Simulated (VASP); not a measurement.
# YAl2 (Fd-3m) in VASP: notebook

Runs on YAl2. Level: r2SCAN. Tasks: single point, relaxation of volume and atoms at fixed shape.

Everything below comes from runs of VASP 6.6.1. Logs are shortened: lines on timing, memory, paths and dates and some standing lists are left out, and cuts for length are marked.

## Step 1: The cell of the first run

The structure is cubic, space group Fd-3m (No. 227). The conventional cell has a = 7.863 Å, b = 7.863 Å, c = 7.863 Å, α = 90.00°, β = 90.00°, γ = 90.00°. Within 4.3 Å of Y (site symmetry -43m) lie 12 Al at 3.26 Å and 4 Y at 3.40 Å. Within 3.7 Å of Al (site symmetry -3m) lie 6 Al at 2.78 Å and 6 Y at 3.26 Å.

## Step 2: Single point, r2SCAN

POSCAR reads:

```
YAl2
1.0
    5.5602293024      0.0000000000      0.0000000000
    2.7801146512      4.8152998268      0.0000000000
    2.7801146512      1.6050999423      4.5399082146
Y Al
2 4
Direct
    0.7500000000      0.7500000000      0.7500000000
    0.5000000000      0.5000000000      0.5000000000
    0.1250000000      0.6250000000      0.1250000000
    0.1250000000      0.1250000000      0.6250000000
    0.6250000000      0.1250000000      0.1250000000
    0.1250000000      0.1250000000      0.1250000000
```

INCAR.step1 reads:

```
SYSTEM = YAl2
PREC = Accurate ; ENCUT = 520
ISMEAR = 1 ; SIGMA = 0.1
LREAL = .FALSE. ; LASPH = .TRUE.
NELM = 80 ; NBANDS = 26
GGA = PE ; ALGO = Normal
EDIFF = 1E-4 ; LWAVE = .TRUE.
LCHARG = .FALSE.
```

INCAR.step2 reads:

```
SYSTEM = YAl2
PREC = Accurate ; ENCUT = 520
EDIFF = 1E-7 ; ISMEAR = 1
SIGMA = 0.1 ; LREAL = .FALSE.
LASPH = .TRUE. ; NELM = 80
ALGO = Normal ; ISIF = 2
LWAVE = .FALSE. ; LCHARG = .TRUE.
METAGGA = R2SCAN ; LMIXTAU = .TRUE.
LELF = .TRUE. ; LVHAR = .TRUE.
NBANDS = 26 ; ISTART = 1
```

KPOINTS reads:

```
Automatic mesh
0
G
  4 4 4
  0 0 0
```

Potentials or basis: VASP PAW PBE potentials, release 64 (Y_sv, Al).

Launch:

```console
cat potpaw_PBE.64/Y_sv/POTCAR potpaw_PBE.64/Al/POTCAR > POTCAR
cp INCAR.step1 INCAR
mpirun -np 1 vasp_std > vasp.out
cp INCAR.step2 INCAR
mpirun -np 1 vasp_std > vasp.out
```

OUTCAR:

```text
SYSTEM = YAl2
   PREC = Accurate
   ENCUT = 520
   EDIFF = 1E-7
   ISMEAR = 1
   LREAL = .FALSE.
   LASPH = .TRUE.
   NELM = 80
   ISIF = 2
   METAGGA = R2SCAN
   ISTART = 1

 ion  position               nearest neighbor table
   1  0.750  0.750  0.750-   3 3.26   3 3.26   6 3.26   5 3.26   4 3.26   4 3.26   5 3.26   6 3.26
                             3 3.26   5 3.26   6 3.26   4 3.26   2 3.40   2 3.40   2 3.40   2 3.40
   2  0.500  0.500  0.500-   3 3.26   3 3.26   6 3.26   5 3.26   4 3.26   4 3.26   5 3.26   6 3.26
                             3 3.26   6 3.26   5 3.26   4 3.26   1 3.40   1 3.40   1 3.40   1 3.40
   3  0.125  0.625  0.125-   4 2.78   4 2.78   6 2.78   5 2.78   6 2.78   5 2.78   1 3.26   1 3.26
                             2 3.26   2 3.26   1 3.26   2 3.26
   4  0.125  0.125  0.625-   3 2.78   3 2.78   5 2.78   6 2.78   6 2.78   5 2.78   1 3.26   1 3.26
                             2 3.26   2 3.26   2 3.26   1 3.26
   5  0.625  0.125  0.125-   6 2.78   6 2.78   4 2.78   4 2.78   3 2.78   3 2.78   2 3.26   1 3.26
                             1 3.26   2 3.26   1 3.26   2 3.26
   6  0.125  0.125  0.125-   5 2.78   5 2.78   4 2.78   4 2.78   3 2.78   3 2.78   2 3.26   1 3.26
                             1 3.26   2 3.26   2 3.26   1 3.26

  LATTYP: Found a face centered cubic cell.
 ALAT       =     7.8633516894

  Lattice vectors:

 A1 = (   5.5602293024,   0.0000000000,   0.0000000000)
 A2 = (   2.7801146512,   4.8152998268,   0.0000000000)
 A3 = (   2.7801146512,   1.6050999423,   4.5399082146)

Analysis of symmetry for initial positions (statically):
=====================================================================
 Subroutine PRICEL returns:
 Original cell was already a primitive cell.

 Routine SETGRP: Setting up the symmetry group for a
 face centered cubic supercell.

 Subroutine GETGRP returns: Found 48 space group operations
 (whereof 24 operations were pure point group operations)
 out of a pool of 48 trial point group operations.

The static configuration has the point symmetry T_d .
 The point group associated with its full space group is O_h .

Analysis of symmetry for dynamics (positions and initial velocities):
=====================================================================
 Subroutine PRICEL returns:
 Original cell was already a primitive cell.

 Routine SETGRP: Setting up the symmetry group for a
 face centered cubic supercell.

 Subroutine GETGRP returns: Found 48 space group operations
 (whereof 24 operations were pure point group operations)
 out of a pool of 48 trial point group operations.

The dynamic configuration has the point symmetry T_d .
[... 96 lines left out ...]
   NFREE  =      0    steps in history (QN), initial steepest desc. (CG)
   ISIF   =      2    stress and relaxation
   ISYM   =      2    0-nonsym 1-usesym 2-fastsym
   POTIM  = 0.5000    time-step for ionic-motion
   TEBEG  =    0.0;   TEEND  =   0.0 temperature during run
   PSTRESS=    0.0 pullay stress
   NELECT =      34.0000    total number of electrons
   NUPDOWN=      -1.0000    fix difference up-down
   EMIN   =  10.00;   EMAX   =-10.00  energy-range for DOS
   EFERMI =   0.00;   METHOD = LEGACY
   ISMEAR =     1;   SIGMA  =   0.10  broadening in eV -4-tet -1-fermi 0-gaus
   EFERMI_NEDOS =   21; number of points for ismear=-14 and -15
   IALGO  =     38    algorithm
   IMIX   =      4    mixing-type and parameters
     AMIX     =   0.40;   BMIX     =  1.00
     AMIX_MAG =   1.60;   BMIX_MAG =  1.00
  volume/ion in A,a.u.               =      20.26       136.71
  Fermi-wavevector in a.u.,A,eV,Ry     =   1.070648  2.023232 15.596187  1.146287
  Thomas-Fermi vector in A             =   2.206365
   LORBIT       =      0    0 simple, 1 ext, 2 COOP (PROOUT), +10 PAW based schemes
   METAGGA = R2SCAN    functional components
   LHFCALC =     F    Hartree Fock is set to
   AEXX    =    0.0000 exact exchange contribution
   IVDW    =     0    specifies the selected vdW correction
   LEPSILON=     F    determine dielectric tensor
   LRPA    =     F    only Hartree local field effects (RPA)
 non-spin polarized calculation
 Methfessel and Paxton  Order N= 1 SIGMA  =   0.10
  energy-cutoff  :      520.00
  volume of cell :      121.55
 maximum number of plane-waves:      3299
 NGX is ok and might be reduce to    42
   NGX = 21   NGY = 21   NGZ = 21

 number of electron      34.0000000 magnetization

 Free energy of the ion-electron system (eV)
  ---------------------------------------------------
  ext. energy  EPLUGINS =         0.00000000
  ---------------------------------------------------
  free energy    TOTEN  =       -71.13618707 eV

  energy without entropy =      -71.12939362  energy(sigma->0) =      -71.13392258

 E-fermi :   5.9699     XC(G=0): -10.8303

 val. band max:        5.9337851376   @ k =   0.5000   0.2500  -0.0000
 cond. band min:       6.0151714941   @ k =   0.5000   0.5000  -0.0000
 fundamental gap:      0.0813863566
 Fermi energy:         5.9699294816

 k-point     1 :       0.0000    0.0000    0.0000
  band No.  band energies     occupation
      1     -37.9003      2.00000
      2     -37.8118      2.00000
      3     -17.3825      2.00000
      4     -17.3825      2.00000
      5     -17.3825      2.00000
      6     -17.1320      2.00000
[... 221 lines left out ...]
     25      10.4382      0.00000
     26      10.4382      0.00000

------------------------ aborting loop because EDIFF is reached ----------------------------------------

  FORCE on cell =-STRESS in cart. coord.  units (eV):
  Direction    XX          YY          ZZ          XY          YZ          ZX
  --------------------------------------------------------------------------------------
  -------------------------------------------------------------------------------------
  Total       -0.1007392     -0.1007392     -0.1007392      0.0000000     -0.0000000      0.0000000
  in kB       -1.3278409     -1.3278409     -1.3278409      0.0000000     -0.0000000      0.0000000
  external PRESSURE =      -1.3278409 kB  Pullay stress =       0.0000000 kB

 VOLUME and BASIS-vectors are now :
 -----------------------------------------------------------------------------
  energy-cutoff  :      520.00
  volume of cell :      121.55
      direct lattice vectors                 reciprocal lattice vectors
     5.560229302  0.000000000  0.000000000     0.179848698 -0.103835694 -0.073422923
     2.780114651  4.815299827  0.000000000     0.000000000  0.207671388 -0.073422923
     2.780114651  1.605099942  4.539908215     0.000000000  0.000000000  0.220268770

 POSITION                                       TOTAL-FORCE (eV/Angst)
 -----------------------------------------------------------------------------------
      8.34034      4.81530      3.40493        -0.000000     -0.000000     -0.000000
      5.56023      3.21020      2.26995         0.000000      0.000000      0.000000
      2.78011      3.21020      0.56749        -0.000000      0.000000     -0.000000
      2.78011      1.60510      2.83744        -0.000000      0.000000     -0.000000
      4.17017      0.80255      0.56749        -0.000000      0.000000     -0.000000
      1.39006      0.80255      0.56749        -0.000000      0.000000     -0.000000
 -----------------------------------------------------------------------------------
    total drift:                               -0.000000     -0.000000     -0.000000

  FREE ENERGIE OF THE ION-ELECTRON SYSTEM (eV)
  ---------------------------------------------------
  free  energy   TOTEN  =       -71.1361870651 eV

  energy  without entropy=      -71.1293936180  energy(sigma->0) =      -71.13392258
```

OSZICAR.step1:

```text
N       E                     dE             d eps       ncg     rms          rms(c)
DAV:   1     0.122995137973E+03    0.12300E+03   -0.14985E+04   416   0.117E+03
DAV:   2    -0.215220430722E+02   -0.14452E+03   -0.13915E+03   504   0.258E+02
DAV:   3    -0.320187225786E+02   -0.10497E+02   -0.10341E+02   750   0.446E+01
DAV:   4    -0.324477824524E+02   -0.42906E+00   -0.42785E+00   504   0.921E+00
DAV:   5    -0.324681844650E+02   -0.20402E-01   -0.20398E-01   662   0.163E+00    0.357E+01
DAV:   6    -0.312280241181E+02    0.12402E+01   -0.31834E+00   498   0.639E+00    0.266E+01
DAV:   7    -0.311992235201E+02    0.28801E-01   -0.14734E+00   646   0.468E+00    0.747E+00
DAV:   8    -0.311633654815E+02    0.35858E-01   -0.45532E-01   502   0.254E+00    0.167E+00
DAV:   9    -0.311581825225E+02    0.51830E-02   -0.51227E-02   498   0.826E-01    0.648E-01
DAV:  10    -0.311578100637E+02    0.37246E-03   -0.49705E-03   550   0.372E-01    0.839E-02
DAV:  11    -0.311577804117E+02    0.29652E-04   -0.40904E-04   480   0.989E-02
   1 F= -.31157780E+02 E0= -.31155897E+02  d E =-.565039E-02
```

Run time: 4.9 min. Hardware: 1 thread of Intel Xeon Platinum 8488C (Sapphire Rapids), shared host; peak memory 0.29 GiB.

Results:

```yaml
Free_energy: -71.1362 eV
Pressure: -0.1 GPa
Band_gap_on_the_k_mesh: zero (bands 17 and 18 overlap by 3.03 eV)
```

Caveat: the PAW data sets were made with another functional, which shifts forces and pressure a little.

## Step 3: Relaxation of volume and atoms at fixed shape, r2SCAN

This run uses another cell than the first one, of 20.15 Å³/atom.

Changes to POSCAR since step 2:

```diff
@@ -2,5 +2,5 @@
 1.0
-    5.5602293024      0.0000000000      0.0000000000
-    2.7801146512      4.8152998268      0.0000000000
-    2.7801146512      1.6050999423      4.5399082146
+    5.5499920000      0.0000000000      0.0000000000
+    2.7749960000      4.8064340628      0.0000000000
+    2.7749960000      1.6021446876      4.5315494922
 Y Al
```

INCAR.step1 reads:

```
  PREC = Accurate
  ENCUT = 600
  ISMEAR = 1
  SIGMA = 0.1
  LREAL = False
  LASPH = True
  NELM = 60
  GGA = PE
  ALGO = Normal
  EDIFF = 1E-4
  LWAVE = True
  LCHARG = False
```

INCAR.step2 reads:

```
  PREC = Accurate
  ENCUT = 600
  EDIFF = 1E-6
  ISMEAR = 1
  SIGMA = 0.1
  LREAL = False
  LASPH = True
  NELM = 60
  ALGO = Normal
  ISIF = 8
  LWAVE = False
  LCHARG = False
  METAGGA = R2SCAN
  LMIXTAU = True
  IBRION = 2
  NSW = 80
  EDIFFG = -0.03
  ISTART = 1
```

KPOINTS reads:

```
regular mesh
0
Gamma
  4 4 4
```

Potentials or basis: VASP PAW PBE potentials, release 64 (Y_sv, Al).

Launch:

```console
cat potpaw_PBE.64/Y_sv/POTCAR potpaw_PBE.64/Al/POTCAR > POTCAR
cp INCAR.step1 INCAR
mpirun -np 1 vasp_std > vasp.out
cp INCAR.step2 INCAR
mpirun -np 1 vasp_std > vasp.out
```

OUTCAR:

```text
PREC = Accurate
   ENCUT = 600
   EDIFF = 1E-6
   ISMEAR = 1
   LREAL = False
   LASPH = True
   NELM = 60
   ISIF = 8
   METAGGA = R2SCAN
   IBRION = 2
   NSW = 80
   EDIFFG = -0.03
   ISTART = 1

 ion  position               nearest neighbor table
   1  0.750  0.750  0.750-   4 3.25   4 3.25   4 3.25   5 3.25   6 3.25   5 3.25   6 3.25   3 3.25
                             3 3.25   3 3.25   5 3.25   6 3.25   2 3.40   2 3.40   2 3.40   2 3.40
   2  0.500  0.500  0.500-   4 3.25   4 3.25   4 3.25   5 3.25   6 3.25   6 3.25   5 3.25   3 3.25
                             3 3.25   3 3.25   6 3.25   5 3.25   1 3.40   1 3.40   1 3.40   1 3.40
   3  0.125  0.625  0.125-   6 2.77   5 2.77   6 2.77   5 2.77   4 2.77   4 2.77   1 3.25   1 3.25
                             2 3.25   2 3.25   1 3.25   2 3.25
   4  0.125  0.125  0.625-   3 2.77   3 2.77   5 2.77   6 2.77   6 2.77   5 2.77   1 3.25   2 3.25
                             1 3.25   2 3.25   2 3.25   1 3.25
   5  0.625  0.125  0.125-   3 2.77   3 2.77   6 2.77   6 2.77   4 2.77   4 2.77   1 3.25   2 3.25
                             2 3.25   1 3.25   1 3.25   2 3.25
   6  0.125  0.125  0.125-   3 2.77   3 2.77   5 2.77   5 2.77   4 2.77   4 2.77   2 3.25   1 3.25
                             2 3.25   1 3.25   2 3.25   1 3.25

  LATTYP: Found a face centered cubic cell.
 ALAT       =     7.8488739575

  Lattice vectors:

 A1 = (   5.5499920000,   0.0000000000,   0.0000000000)
 A2 = (   2.7749960000,   4.8064340628,   0.0000000000)
 A3 = (   2.7749960000,   1.6021446876,   4.5315494922)

Analysis of symmetry for initial positions (statically):
=====================================================================
 Subroutine PRICEL returns:
 Original cell was already a primitive cell.

 Routine SETGRP: Setting up the symmetry group for a
 face centered cubic supercell.

 Subroutine GETGRP returns: Found 48 space group operations
 (whereof 24 operations were pure point group operations)
 out of a pool of 48 trial point group operations.

[... 186 lines left out ...]
 -----------------------------------------------------------------------------------
    total drift:                               -0.000000     -0.000000     -0.000000

  FREE ENERGIE OF THE ION-ELECTRON SYSTEM (eV)
  ---------------------------------------------------
  free  energy   TOTEN  =       -71.1363772031 eV

  energy  without entropy=      -71.1293836207  energy(sigma->0) =      -71.13404601

--------------------------------------- Ionic step        2  -------------------------------------------

 number of electron      34.0000001 magnetization

 Free energy of the ion-electron system (eV)
  ---------------------------------------------------
  ext. energy  EPLUGINS =         0.00000000
  ---------------------------------------------------
  free energy    TOTEN  =       -71.13667777 eV

  energy without entropy =      -71.12990552  energy(sigma->0) =      -71.13442035

 E-fermi :   5.9649     XC(G=0): -10.8273

 val. band max:        5.9287033662   @ k =   0.5000   0.2500   0.0000
 cond. band min:       6.0104435792   @ k =   0.5000   0.5000   0.0000
 fundamental gap:      0.0817402131
 Fermi energy:         5.9649170455

 k-point     1 :       0.0000    0.0000    0.0000
  band No.  band energies     occupation
      1     -37.9083      2.00000
      2     -37.8200      2.00000
      3     -17.3900      2.00000
      4     -17.3900      2.00000
      5     -17.3900      2.00000
      6     -17.1400      2.00000
[... 181 lines left out ...]
     20       7.2774     -0.00000
     21       8.4184      0.00000

------------------------ aborting loop because EDIFF is reached ----------------------------------------

  FORCE on cell =-STRESS in cart. coord.  units (eV):
  Direction    XX          YY          ZZ          XY          YZ          ZX
  --------------------------------------------------------------------------------------
  -------------------------------------------------------------------------------------
  Total       -0.1433806     -0.1433806     -0.1433806      0.0000000     -0.0000000     -0.0000000
  in kB       -1.8885538     -1.8885538     -1.8885538      0.0000000     -0.0000000     -0.0000000
  external PRESSURE =      -1.8885538 kB  Pullay stress =       0.0000000 kB

 VOLUME and BASIS-vectors are now :
 -----------------------------------------------------------------------------
  energy-cutoff  :      600.00
  volume of cell :      121.64
      direct lattice vectors                 reciprocal lattice vectors
     5.561545962  0.000000000  0.000000000     0.179806120 -0.103811112 -0.073405541
     2.780772981  4.816440088  0.000000000     0.000000000  0.207622223 -0.073405541
     2.780772981  1.605480029  4.540983263     0.000000000  0.000000000  0.220216623

 POSITION                                       TOTAL-FORCE (eV/Angst)
 -----------------------------------------------------------------------------------
      8.34232      4.81644      3.40574        -0.000000      0.000000      0.000000
      5.56155      3.21096      2.27049         0.000000     -0.000000     -0.000000
      2.78077      3.21096      0.56762        -0.000000      0.000000     -0.000000
      2.78077      1.60548      2.83811        -0.000000      0.000000     -0.000000
      4.17116      0.80274      0.56762        -0.000000      0.000000     -0.000000
      1.39039      0.80274      0.56762        -0.000000      0.000000     -0.000000
 -----------------------------------------------------------------------------------
    total drift:                               -0.000000     -0.000000     -0.000000

  FREE ENERGIE OF THE ION-ELECTRON SYSTEM (eV)
  ---------------------------------------------------
  free  energy   TOTEN  =       -71.1366777697 eV

  energy  without entropy=      -71.1299055211  energy(sigma->0) =      -71.13442035

 reached required accuracy - stopping structural energy minimisation
```

OSZICAR.step1:

```text
N       E                     dE             d eps       ncg     rms          rms(c)
DAV:   1     0.143889969781E+03    0.14389E+03   -0.16514E+04   336   0.162E+03
DAV:   2    -0.194555556051E+02   -0.16335E+03   -0.15933E+03   405   0.326E+02
DAV:   3    -0.318284799134E+02   -0.12373E+02   -0.12124E+02   577   0.564E+01
DAV:   4    -0.324417727237E+02   -0.61329E+00   -0.60712E+00   454   0.125E+01
DAV:   5    -0.324599730861E+02   -0.18200E-01   -0.18192E-01   510   0.195E+00    0.360E+01
DAV:   6    -0.312208417417E+02    0.12391E+01   -0.40075E+00   379   0.792E+00    0.270E+01
DAV:   7    -0.312001443427E+02    0.20697E-01   -0.17420E+00   542   0.564E+00    0.693E+00
DAV:   8    -0.311597302086E+02    0.40414E-01   -0.59762E-01   382   0.320E+00    0.102E+00
DAV:   9    -0.311552608690E+02    0.44693E-02   -0.68917E-02   387   0.110E+00    0.474E-01
DAV:  10    -0.311546535148E+02    0.60735E-03   -0.63780E-03   479   0.454E-01    0.116E-01
DAV:  11    -0.311546720335E+02   -0.18519E-04   -0.46296E-04   382   0.105E-01
   1 F= -.31154672E+02 E0= -.31152723E+02  d E =-.584713E-02
```

It took 6.7 min on 1 thread of Intel Xeon Platinum 8488C (Sapphire Rapids), shared host; peak memory 0.37 GiB.

Results:

```
Free energy                           : -71.1367 eV
Relaxed volume                        : 20.27 Å³/atom
Relaxed cell                          : a = 5.562 Å, b = 5.562 Å, c = 5.562 Å, α = 60.00°, β = 60.00°, γ = 60.00°
Space group after relaxing (to 0.1 Å) : Fd-3m (No. 227)
Energy gained by relaxing             : 0.1 meV/atom
Ionic steps                           : 2
Pressure after relaxing               : -0.2 GPa
Band gap on the k mesh                : zero (bands 17 and 18 overlap by 3.02 eV)
```

The path:
```
step  energy change (eV)  largest force (eV/Å)  pressure (GPa)  volume (Å³)
   1              0.0000                0.0000            0.34       120.88
   2             -0.0003                0.0000           -0.19       121.64
```

Final structure:
```yaml
crystal:
  lattice:
    - [5.56155, 0.00000, 0.00000]
    - [2.78077, 4.81644, 0.00000]
    - [2.78077, 1.60548, 4.54098]
  atoms:
    - { symbol: Y, position: [0.75000, 0.75000, 0.75000] }
    - { symbol: Y, position: [0.50000, 0.50000, 0.50000] }
    - { symbol: Al, position: [0.12500, 0.62500, 0.12500] }
    - { symbol: Al, position: [0.12500, 0.12500, 0.62500] }
    - { symbol: Al, position: [0.62500, 0.12500, 0.12500] }
    - { symbol: Al, position: [0.12500, 0.12500, 0.12500] }
```

Levels at points of the mesh, in eV from the Fermi level:
| k point | band 13 | band 14 | band 15 | band 16 | band 17 | band 18 | band 19 | band 20 | band 21 |
| --- | --- | --- | --- | --- | --- | --- | --- | --- | --- |
| (0.00, 0.00, 0.00) | -2.78 | -2.62 | -2.62 | -2.62 | -2.16 | -2.16 | 0.75 | 2.67 | 2.67 |
| (0.50, 0.00, 0.00) | -3.63 | -1.89 | -1.89 | -0.23 | -0.15 | -0.15 | 1.96 | 1.96 | 2.09 |
| (0.50, 0.50, 0.00) | -3.52 | -3.52 | 0.05 | 0.05 | 0.86 | 0.86 | 0.87 | 0.87 | 1.07 |

Caveat: the PAW data sets were made with another functional, which shifts forces and pressure a little.
